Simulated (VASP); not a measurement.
# CdPt (P4/mmm) in VASP: notebook, part 2 of 2

VASP 6.6.1. The steps go on from the part before.

## (4) Single point, PBEsol

This run uses another cell than the first one, of 17.14 Å³/atom, 1.031 times its volume.

Contents of INCAR:

```
SYSTEM = CdPt
  PREC = Accurate
  ENCUT = 520
  EDIFF = 1E-6
  ISMEAR = 0
  SIGMA = 0.1
  LREAL = .False.
  LASPH = .True.
  NELM = 100
  ALGO = Normal
  ISIF = 2
  LWAVE = .False.
  LCHARG = .False.
  GGA = PS
  NBANDS = 18
```

Contents of KPOINTS:

```
regular mesh
0
Gamma
  6 6 6
  0 0 0
```

Contents of POSCAR:

```
CdPt
1.0
    2.9854558338      0.0000000000      0.0000000000
    0.0000000000      2.9854558338      0.0000000000
    0.0000000000      0.0000000000      3.8460527700
Cd Pt
1 1
Direct
    0.0000000000      0.0000000000      0.0000000000
    0.5000000000      0.5000000000      0.5000000000
```

Potentials or basis: VASP PAW PBE potentials, release 64 (Cd, Pt).

Run with:

```
$ cat potpaw_PBE.64/Cd/POTCAR potpaw_PBE.64/Pt/POTCAR > POTCAR
$ mpirun -np 1 vasp_std > vasp.out
```

OUTCAR:

```text
SYSTEM = CdPt
   PREC = Accurate
   ENCUT = 520
   EDIFF = 1E-6
   ISMEAR = 0
   LREAL = .False.
   LASPH = .True.
   NELM = 100
   ISIF = 2
   GGA = PS

 ion  position               nearest neighbor table
   1  0.000  0.000  0.000-   2 2.86   2 2.86   2 2.86   2 2.86   2 2.86   2 2.86   2 2.86   2 2.86

   2  0.500  0.500  0.500-   1 2.86   1 2.86   1 2.86   1 2.86   1 2.86   1 2.86   1 2.86   1 2.86

  LATTYP: Found a simple tetragonal cell.
 ALAT       =     2.9854558338
 C/A-ratio  =     1.2882631612

  Lattice vectors:

 A1 = (   2.9854558338,   0.0000000000,   0.0000000000)
 A2 = (   0.0000000000,   2.9854558338,   0.0000000000)
 A3 = (   0.0000000000,   0.0000000000,   3.8460527700)

Analysis of symmetry for initial positions (statically):
=====================================================================
 Subroutine PRICEL returns:
 Original cell was already a primitive cell.

 Routine SETGRP: Setting up the symmetry group for a
 simple tetragonal supercell.

 Subroutine GETGRP returns: Found 16 space group operations
 (whereof 16 operations were pure point group operations)
 out of a pool of 16 trial point group operations.

The static configuration has the point symmetry D_4h.

Analysis of symmetry for dynamics (positions and initial velocities):
=====================================================================
 Subroutine PRICEL returns:
 Original cell was already a primitive cell.

 Routine SETGRP: Setting up the symmetry group for a
 simple tetragonal supercell.

 Subroutine GETGRP returns: Found 16 space group operations
 (whereof 16 operations were pure point group operations)
 out of a pool of 16 trial point group operations.

The dynamic configuration has the point symmetry D_4h.

 Subroutine INISYM returns: Found 16 space group operations
 (whereof 16 operations are pure point group operations),
 and found     1 'primitive' translations

[... 114 lines left out ...]
     AMIX_MAG =   1.60;   BMIX_MAG =  1.00
  volume/ion in A,a.u.               =      17.14       115.67
  Fermi-wavevector in a.u.,A,eV,Ry     =   1.412115  2.668511 27.130971  1.994070
  Thomas-Fermi vector in A             =   2.533897
   LORBIT       =      0    0 simple, 1 ext, 2 COOP (PROOUT), +10 PAW based schemes
   GGA     = PS    functional components
   LHFCALC =     F    Hartree Fock is set to
   AEXX    =    0.0000 exact exchange contribution
   IVDW    =     0    specifies the selected vdW correction
   LEPSILON=     F    determine dielectric tensor
   LRPA    =     F    only Hartree local field effects (RPA)
 non-spin polarized calculation
 Gauss-broadening in eV      SIGMA  =   0.10
  energy-cutoff  :      520.00
  volume of cell :       34.28
 maximum number of plane-waves:       942
 NGX is ok and might be reduce to    24
   NGX = 11   NGY = 11   NGZ = 15

 number of electron      22.0000004 magnetization

 Free energy of the ion-electron system (eV)
  ---------------------------------------------------
  ext. energy  EPLUGINS =         0.00000000
  ---------------------------------------------------
  free energy    TOTEN  =        -8.76961094 eV

  energy without entropy =       -8.76372903  energy(sigma->0) =       -8.76666999

 E-fermi :   6.4580     XC(G=0): -12.6616

 val. band max:        6.3520943658   @ k =   0.5000   0.5000   0.0000
 cond. band min:       6.4733517904   @ k =   0.1667   0.1667   0.3333
 fundamental gap:      0.1212574247
 Fermi energy:         6.4580311111

 k-point     1 :       0.0000    0.0000    0.0000
  band No.  band energies     occupation
      1      -3.1682      2.00000
      2      -3.0213      2.00000
      3      -2.7759      2.00000
      4      -1.9034      2.00000
      5      -1.9034      2.00000
      6      -1.5864      2.00000
[... 481 lines left out ...]
      5      -1.7264      2.00000
      6       1.5440      2.00000
[... 10 lines left out ...]
     17      21.1714      0.00000
     18      22.4403      0.00000

 [... further k-points ...]

------------------------ aborting loop because EDIFF is reached ----------------------------------------

  FORCE on cell =-STRESS in cart. coord.  units (eV):
  Direction    XX          YY          ZZ          XY          YZ          ZX
  --------------------------------------------------------------------------------------
  -------------------------------------------------------------------------------------
  Total       -0.9054569     -0.9054569     -0.5397909      0.0000000     -0.0000000      0.0000000
  in kB      -42.3196246    -42.3196246    -25.2289767      0.0000000     -0.0000000      0.0000000
  external PRESSURE =     -36.6227420 kB  Pullay stress =       0.0000000 kB

 VOLUME and BASIS-vectors are now :
 -----------------------------------------------------------------------------
  energy-cutoff  :      520.00
  volume of cell :       34.28
      direct lattice vectors                 reciprocal lattice vectors
     2.985455834  0.000000000  0.000000000     0.334957225  0.000000000  0.000000000
     0.000000000  2.985455834  0.000000000     0.000000000  0.334957225  0.000000000
     0.000000000  0.000000000  3.846052770     0.000000000  0.000000000  0.260006833

 POSITION                                       TOTAL-FORCE (eV/Angst)
 -----------------------------------------------------------------------------------
      0.00000      0.00000      0.00000         0.000000      0.000000      0.000000
      1.49273      1.49273      1.92303         0.000000      0.000000      0.000000
 -----------------------------------------------------------------------------------
    total drift:                                0.000000      0.000000     -0.000000

  FREE ENERGIE OF THE ION-ELECTRON SYSTEM (eV)
  ---------------------------------------------------
  free  energy   TOTEN  =        -8.7696109363 eV

  energy  without entropy=       -8.7637290349  energy(sigma->0) =       -8.76666999
```

It took 8.8 s on 1 thread of Intel Xeon 6975P-C (Granite Rapids), shared host; peak memory 0.16 GiB.

Results:

```
Free energy            : -8.7696 eV
Pressure               : -3.7 GPa
Band gap on the k mesh : none (metal or under the smearing width)
```

Levels at points of the mesh, in eV from the Fermi level:
```tsv
k point	band 9	band 10	band 11	band 12	band 13	band 14
(0.00, 0.00, 0.00)	-1.51	-1.51	-1.03	1.61	7.16	8.37
(0.50, 0.00, 0.00)	-3.46	-2.40	-1.72	0.70	8.63	8.79
(0.50, 0.50, 0.00)	-2.12	-0.13	-0.11	-0.11	4.43	5.61
(0.00, 0.00, 0.50)	-2.34	-2.22	-2.22	-1.12	13.34	13.34
(0.50, 0.00, 0.50)	-1.80	-1.51	-1.43	-1.16	2.38	3.62
(0.50, 0.50, 0.50)	-1.68	-0.13	3.64	4.97	4.97	5.10
```

Caveat: the PAW data sets were made with another functional, which shifts forces and pressure a little. Spin-orbit coupling is left out, which matters for the levels of Pt.

## (5) Summary

```tsv
task	cell	k mesh	cutoff (eV)	gap on the mesh (eV)	pressure (GPa)
single point	P4/mmm, 16.63 Å³/atom	14 × 14 × 12	520	none	1.0
relaxation of cell and atoms	relaxed	14 × 14 × 12	600	none	0.0
single point	P4/mmm, 17.14 Å³/atom	6 × 6 × 6	520	none	-3.7
```

Alike in all rows: level PBEsol; potentials or basis VASP PAW PBE potentials, release 64 (Cd, Pt); no spin polarisation; smearing gaussian 0.1 eV.

Caveats: the PAW data sets were made with another functional, which shifts forces and pressure a little.

Total energies depend on the potentials used, so only differences within one code and one set of settings carry meaning.
